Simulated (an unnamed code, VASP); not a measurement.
# SmS in two plane-wave programs

Wanted: the spread between two codes on one cell, functional and k mesh.

Program: the unnamed code. Level of theory: plane waves, with VASP 6.6.1 beside it; single point at PBEsol, DFT+U. Results are calculated unless marked as measured.

In doubt: a part-filled 4f shell, where there is one, can sit in one of many states, so energies may not be the lowest and differences between runs may mislead; derivatives with an open 4f shell can jump between states, which bears on forces and vibrations.

### Step 1. Starting point

Symmetry: Fm-3m, No. 225, cubic system. Conventional cell: a = 5.662 Å, b = 5.662 Å, c = 5.662 Å, α = 90.00°, β = 90.00°, γ = 90.00°. Nearest to Sm lie 6 S at 2.83 Å. Nearest to S lie 6 Sm at 2.83 Å. Farther neighbours and most contacts between anions are not listed.

### Step 2. VASP: single point, PBEsol, DFT+U

A single point gives forces, pressure and levels at one fixed geometry, so differences don't come from the geometry; what else differs is listed under the comparison.

Lines of VASP's logs that name or quote its potential files are left out.

INCAR reads:

```
SYSTEM = SmS
PREC = Accurate
ENCUT = 450
EDIFF = 1E-05
NELM = 100
ISMEAR = 0
SIGMA = 0.05
LREAL = .FALSE.
ALGO = Normal
GGA = PS
NBANDS = 18
ISPIN = 2
MAGMOM = 5 0
LDAU = .TRUE.
LDAUTYPE = 2
LDAUL = 3 -1
LDAUU = 6 0
LDAUJ = 0 0
LDAUPRINT = 1
LASPH = .TRUE.
LMAXMIX = 6
LORBIT = 11
LWAVE = .FALSE.
LCHARG = .FALSE.
KPAR = 2
```

POSCAR reads:

```
SmS
1.0
    0.0000000000      2.8310008525      2.8310008525
    2.8310008525      0.0000000000      2.8310008525
    2.8310008525      2.8310008525      0.0000000000
Sm S
1 1
Direct
    0.5000000000      0.5000000000      0.5000000000
    0.0000000000      0.0000000000      0.0000000000
```

KPOINTS reads:

```
Automatic mesh
0
Gamma
6 6 6
0 0 0
```

The projector-augmented-wave data sets are Sm and S (PBE family, release 64).

On the command line:

```
$ mpirun -np 2 vasp_std
```

Numbers of over 12 decimals in the logs are rounded to 6 here.

Output:

```text
[banner, memory and clock lines left out]
running    2 mpi-ranks, on    1 nodes
 distrk:  each k-point on    1 cores,    2 groups
 distr:  one band on    1 cores,    1 groups

 POSCAR found type information on POSCAR SmS
 POSCAR found :  2 types and       2 ions
|                                                                             |
|               ----> ADVICE to this user running VASP <----                  |
|                                                                             |
|     You enforced a specific xc type in the INCAR file but a different       |
|     [... a line on the potential file left out ...]
|     I HOPE YOU KNOW WHAT YOU ARE DOING!                                     |
|                                                                             |

 LDA part: xc-table for (Slater+PW92), standard interpolation
 POSCAR, INCAR and KPOINTS ok, starting setup
 FFT: planning ... GRIDC
 FFT: planning ... GRID_SOFT
 FFT: planning ... GRID
 WAVECAR not read
 entering main loop
       N       E                     dE             d eps       ncg     rms          rms(c)
DAV:   1     0.132246413427E+03    0.13225E+03   -0.73829E+03  1464   0.405E+03
DAV:   2     0.986301175895E+01   -0.12238E+03   -0.11140E+03  1484   0.336E+02
DAV:   3    -0.829209039979E+01   -0.18155E+02   -0.17763E+02  1924   0.129E+02
DAV:   4    -0.989810361978E+01   -0.16060E+01   -0.15623E+01  2252   0.308E+01
DAV:   5    -0.100233381703E+02   -0.12523E+00   -0.12490E+00  1996   0.745E+00    0.336E+01
DAV:   6    -0.183506571361E+02   -0.83273E+01   -0.29389E+01  1906   0.988E+01    0.528E+01
DAV:   7    -0.157017181253E+02    0.26489E+01   -0.26686E+00  1714   0.577E+01    0.204E+01
DAV:   8    -0.155182779615E+02    0.18344E+00   -0.91349E+00  1954   0.670E+01    0.113E+01
DAV:   9    -0.165335501859E+02   -0.10153E+01   -0.12015E+00  1950   0.212E+01    0.573E+00
DAV:  10    -0.170969442981E+02   -0.56339E+00   -0.14761E-01  2048   0.708E+00    0.363E+00
DAV:  11    -0.171154307054E+02   -0.18486E-01   -0.75028E-02  1926   0.584E+00    0.345E+00
DAV:  12    -0.171535952849E+02   -0.38165E-01   -0.10701E-01  1984   0.637E+00    0.395E+00
DAV:  13    -0.171715785400E+02   -0.17983E-01   -0.51558E-03  2140   0.107E+00    0.327E+00
DAV:  14    -0.171747528885E+02   -0.31743E-02   -0.19974E-03  2134   0.790E-01    0.222E+00
DAV:  15    -0.171751860799E+02   -0.43319E-03   -0.66514E-04  2152   0.523E-01    0.176E+00
DAV:  16    -0.171750720122E+02    0.11407E-03   -0.27839E-04  2082   0.323E-01    0.865E-01
DAV:  17    -0.171750999810E+02   -0.27969E-04   -0.30951E-04  2052   0.325E-01    0.446E-01
DAV:  18    -0.171750524454E+02    0.47536E-04   -0.19377E-04  2024   0.288E-01    0.207E-01
DAV:  19    -0.171750342592E+02    0.18186E-04   -0.40780E-05  1568   0.129E-01    0.196E-01
DAV:  20    -0.171750419967E+02   -0.77375E-05   -0.16893E-05  1322   0.109E-01
   1 F= -.17175042E+02 E0= -.17174712E+02  d E =-.659074E-03  mag=     5.9727
```

Parts of OUTCAR (step 2):

```text
ion  position               nearest neighbor table
   1  0.500  0.500  0.500-   2 2.83   2 2.83   2 2.83   2 2.83   2 2.83   2 2.83
   2  0.000  0.000  0.000-   1 2.83   1 2.83   1 2.83   1 2.83   1 2.83   1 2.83

  LATTYP: Found a face centered cubic cell.
 ALAT       =     5.6620017050

 Subroutine GETGRP returns: Found 48 space group operations
 (whereof 48 operations were pure point group operations)

The static configuration has the point symmetry O_h .

 Found     16 irreducible k-points:

   k-points           NKPTS =     16   k-points in BZ     NKDIM =     16   number of bands    NBANDS=     18

   dimension x,y,z NGX =    28 NGY =   28 NGZ =   28
   dimension x,y,z NGXF=    56 NGYF=   56 NGZF=   56

   ENCUT  =  450.0 eV  33.07 Ry    5.75 a.u.   6.92  6.92  6.92*2*pi/ulx,y,z

   NELECT =      22.0000    total number of electrons

 k-points in reciprocal lattice and weights: Automatic mesh
   0.00000000  0.00000000  0.00000000       0.005
   0.16666667  0.00000000  0.00000000       0.037
   0.33333333  0.00000000  0.00000000       0.037
   0.50000000  0.00000000  0.00000000       0.019
   0.16666667  0.16666667  0.00000000       0.028
   0.33333333  0.16666667  0.00000000       0.111
   0.50000000  0.16666667  0.00000000       0.111
  -0.33333333  0.16666667  0.00000000       0.111
  -0.16666667  0.16666667  0.00000000       0.056
[...]
-0.33333333  0.33333333  0.16666667       0.111
  -0.33333333  0.50000000  0.16666667       0.056

atom =   1  type =  1  l = 3

 onsite density matrix

spin component  1

  0.9457  0.0000 -0.0159 -0.0000 -0.0000  0.0000  0.0000
  0.0000  0.0012 -0.0000  0.0000  0.0000  0.0000  0.0000
 -0.0159 -0.0000  0.9539  0.0000 -0.0000 -0.0000  0.0000
 -0.0000  0.0000  0.0000  0.9334 -0.0000  0.0000 -0.0000
 -0.0000  0.0000 -0.0000 -0.0000  0.9539 -0.0000  0.0159
  0.0000  0.0000 -0.0000  0.0000 -0.0000  0.9662  0.0000
  0.0000  0.0000  0.0000 -0.0000  0.0159  0.0000  0.9457

spin component  2

  0.0032 -0.0000  0.0015 -0.0000 -0.0000 -0.0000 -0.0000
 -0.0000 -0.0001 -0.0000 -0.0000 -0.0000 -0.0000  0.0000
  0.0015 -0.0000  0.0024  0.0000 -0.0000 -0.0000  0.0000
 -0.0000 -0.0000  0.0000  0.0044  0.0000 -0.0000  0.0000
 -0.0000 -0.0000 -0.0000  0.0000  0.0024  0.0000 -0.0015
 -0.0000 -0.0000 -0.0000 -0.0000  0.0000  0.0012 -0.0000
 -0.0000  0.0000  0.0000  0.0000 -0.0015 -0.0000  0.0032

 occupancies and eigenvectors

  o = -0.0001  v =  0.0000  0.0000  0.0000  0.0000  0.0000  0.0000  0.0000 -0.0000  1.0000  0.0000  0.0000 -0.0000  0.0000 -0.0000      0.0000  0.0000  0.0000  0.0000  0.0000  0.0000  0.0000  0.0000  0.0000  0.0000  0.0000  0.0000  0.0000  0.0000
  o =  0.0012  v =  0.0000  1.0000  0.0000 -0.0000  0.0000  0.0000 -0.0000  0.0000  0.0000  0.0000  0.0000  0.0000  0.0000  0.0000      0.0000  0.0000  0.0000  0.0000  0.0000  0.0000  0.0000  0.0000  0.0000  0.0000  0.0000  0.0000  0.0000  0.0000
  o =  0.0012  v =  0.0000  0.0000  0.0000  0.0000  0.0000  0.0000  0.0000  0.0011  0.0000 -0.0014 -0.0000  0.7903 -0.0240  0.6122      0.0000  0.0000  0.0000  0.0000  0.0000  0.0000  0.0000  0.0000  0.0000  0.0000  0.0000  0.0000  0.0000  0.0000
  o =  0.0012  v =  0.0000  0.0000  0.0000  0.0000  0.0000  0.0000  0.0000 -0.0025 -0.0000  0.0032  0.0000  0.0190  0.9997  0.0147      0.0000  0.0000  0.0000  0.0000  0.0000  0.0000  0.0000  0.0000  0.0000  0.0000  0.0000  0.0000  0.0000  0.0000
  o =  0.0012  v =  0.0000  0.0000  0.0000  0.0000  0.0000  0.0000  0.0000 -0.6124 -0.0000  0.7906 -0.0000  0.0014 -0.0041  0.0011      0.0000  0.0000  0.0000  0.0000  0.0000  0.0000  0.0000  0.0000  0.0000  0.0000  0.0000  0.0000  0.0000  0.0000
  o =  0.0044  v =  0.0000  0.0000  0.0000  0.0000  0.0000  0.0000  0.0000 -0.0003 -0.0000 -0.0002  0.0034  0.6124  0.0000 -0.7906      0.0000  0.0000  0.0000  0.0000  0.0000  0.0000  0.0000  0.0000  0.0000  0.0000  0.0000  0.0000  0.0000  0.0000
  o =  0.0044  v =  0.0000  0.0000  0.0000  0.0000  0.0000  0.0000  0.0000  0.0013 -0.0000  0.0010  1.0000 -0.0021 -0.0000  0.0027      0.0000  0.0000  0.0000  0.0000  0.0000  0.0000  0.0000  0.0000  0.0000  0.0000  0.0000  0.0000  0.0000  0.0000
  o =  0.0044  v =  0.0000  0.0000  0.0000  0.0000  0.0000  0.0000  0.0000 -0.7906  0.0000 -0.6124  0.0017 -0.0002  0.0000  0.0003      0.0000  0.0000  0.0000  0.0000  0.0000  0.0000  0.0000  0.0000  0.0000  0.0000  0.0000  0.0000  0.0000  0.0000
  o =  0.9334  v = -0.0061 -0.0000 -0.0047  0.7125  0.4297 -0.0000 -0.5547  0.0000  0.0000  0.0000  0.0000  0.0000  0.0000  0.0000      0.0000  0.0000  0.0000  0.0000  0.0000  0.0000  0.0000  0.0000  0.0000  0.0000  0.0000  0.0000  0.0000  0.0000
  o =  0.9334  v = -0.7905  0.0000 -0.6124 -0.0040 -0.0042  0.0000  0.0054  0.0000  0.0000  0.0000  0.0000  0.0000  0.0000  0.0000      0.0000  0.0000  0.0000  0.0000  0.0000  0.0000  0.0000  0.0000  0.0000  0.0000  0.0000  0.0000  0.0000  0.0000
  o =  0.9334  v = -0.0016 -0.0000 -0.0013 -0.7017  0.4363 -0.0000 -0.5632  0.0000  0.0000  0.0000  0.0000  0.0000  0.0000  0.0000      0.0000  0.0000  0.0000  0.0000  0.0000  0.0000  0.0000  0.0000  0.0000  0.0000  0.0000  0.0000  0.0000  0.0000
  o =  0.9662  v =  0.0048  0.0000 -0.0062 -0.0000  0.0712 -0.9959  0.0551  0.0000  0.0000  0.0000  0.0000  0.0000  0.0000  0.0000      0.0000  0.0000  0.0000  0.0000  0.0000  0.0000  0.0000  0.0000  0.0000  0.0000  0.0000  0.0000  0.0000  0.0000
  o =  0.9662  v = -0.6123 -0.0000  0.7905 -0.0000 -0.0026 -0.0082 -0.0020  0.0000  0.0000  0.0000  0.0000  0.0000  0.0000  0.0000      0.0000  0.0000  0.0000  0.0000  0.0000  0.0000  0.0000  0.0000  0.0000  0.0000  0.0000  0.0000  0.0000  0.0000
  o =  0.9662  v = -0.0024 -0.0000  0.0031 -0.0000  0.7874  0.0900  0.6099  0.0000  0.0000  0.0000  0.0000  0.0000  0.0000  0.0000      0.0000  0.0000  0.0000  0.0000  0.0000  0.0000  0.0000  0.0000  0.0000  0.0000  0.0000  0.0000  0.0000  0.0000

 average (electrostatic) potential at core
       1 -37.0699       2 -86.7549

 E-fermi :   4.6844

 spin component 1
 k-point     1 :       0.0000    0.0000    0.0000
  band No.  band energies     occupation
    ...
      7       2.1607      1.00000
      8       2.1607      1.00000
      9       3.8158      1.00000
     10       3.8158      1.00000
     11       3.8158      1.00000
     12       4.9916      0.00000
     13       4.9916      0.00000
     14       4.9917      0.00000
     15       6.1805      0.00000
     16       6.1805      0.00000
    ...

 k-point     2 :       0.1667    0.0000    0.0000
  band No.  band energies     occupation
    ...
     10       3.7559      1.00000
     11       3.8174      1.00000
     12       4.4878      1.00000
     13       4.5720      0.99926
     14       4.5720      0.99926
     15       6.4441      0.00000
     16       6.7934      0.00000
     17       6.7934      0.00000
     18       8.3996      0.00000

 k-point     3 :       0.3333    0.0000    0.0000
  band No.  band energies     occupation
    ...
     10       3.6722      1.00000
     11       3.8208      1.00000
     12       4.1984      1.00000
     13       4.2840      1.00000
     14       4.2840      1.00000
     15       7.1881      0.00000
     16       8.2504      0.00000
     17       8.2504      0.00000
     18       9.7445      0.00000

 k-point     4 :       0.5000    0.0000    0.0000
  band No.  band energies     occupation
    ...
     10       3.6410      1.00000
     11       3.8224      1.00000
     12       4.1390      1.00000
     13       4.2149      1.00000
     14       4.2149      1.00000
     15       8.4097      0.00000
     16       9.0833      0.00000
     17       9.5207      0.00000
     18       9.5905      0.00000

 k-point     5 :       0.1667    0.1667    0.0000
  band No.  band energies     occupation
    ...
      8       2.0479      1.00000
      9       3.7737      1.00000
     10       3.7769      1.00000
     11       3.7769      1.00000
     12       4.4070      1.00000
     13       4.7078      0.25467
     14       4.7078      0.25466
     15       5.3565      0.00000
     16       7.5845      0.00000
     17       7.6298      0.00000
    ...

 k-point     6 :       0.3333    0.1667    0.0000
  band No.  band energies     occupation
    ...
     10       3.7237      1.00000
     11       3.8065      1.00000
     12       4.2508      1.00000
     13       4.2715      1.00000
     14       4.4342      1.00000
     15       5.7386      0.00000
     16       8.5942      0.00000
     17       8.6415      0.00000
     18       9.2434      0.00000

  Total        1.9850300      1.9850300      1.9850300      0.0000000      0.0000000      0.0000000
  in kB       70.0854182     70.0854182     70.0854182      0.0000000      0.0000000      0.0000000
  external PRESSURE =      70.0854182 kB  Pullay stress =       0.0000000 kB

  energy-cutoff  :      450.00
  volume of cell :       45.38
      direct lattice vectors                 reciprocal lattice vectors
     0.000000000  2.831000852  2.831000852    -0.176615984  0.176615984  0.176615984
     2.831000852  0.000000000  2.831000852     0.176615984 -0.176615984  0.176615984
     2.831000852  2.831000852  0.000000000     0.176615984  0.176615984 -0.176615984

 POSITION                                       TOTAL-FORCE (eV/Angst)
 -----------------------------------------------------------------------------------
      2.83100      2.83100      2.83100        -0.000000     -0.000000     -0.000000
      0.00000      0.00000      0.00000         0.000000      0.000000      0.000000
 -----------------------------------------------------------------------------------
    total drift:                                0.000000      0.000000      0.000000

  FREE ENERGIE OF THE ION-ELECTRON SYSTEM (eV)
  ---------------------------------------------------
  free  energy   TOTEN  =       -17.1750419967 eV

  energy  without entropy=      -17.1743829230  energy(sigma->0) =      -17.17471246

 total charge
# of ion       s       p       d       f       tot
--------------------------------------------------
    1        2.025   5.684   0.376   5.706  13.792
    2        1.317   2.463   0.000   0.000   3.780
--------------------------------------------------
tot          3.343   8.147   0.376   5.706  17.572

 magnetization (x)
# of ion       s       p       d       f       tot
--------------------------------------------------
    1       -0.016  -0.085   0.082   5.675   5.655
    2       -0.009  -0.075   0.000   0.000  -0.084
--------------------------------------------------
tot         -0.026  -0.161   0.082   5.675   5.571

[... 6 further parts left out ...]
```

The k-mesh is coarse for a metal.

The run ends at a pressure of 7.01 GPa.

(Part 1 of 2 ends here.)

[Lines on the potential files, build, host, timing and source positions are cut from VASP's logs without a mark.]

[Logs are printed without paths, hosts, clocks, repeated set-up lines and the standing remarks that a program may print on its own settings, such as how far it seeks lower states.]

[Hosts, paths, dates, database ids (printed as entryN), source tags and the programs' standing remarks are cut or masked in the printed files.]
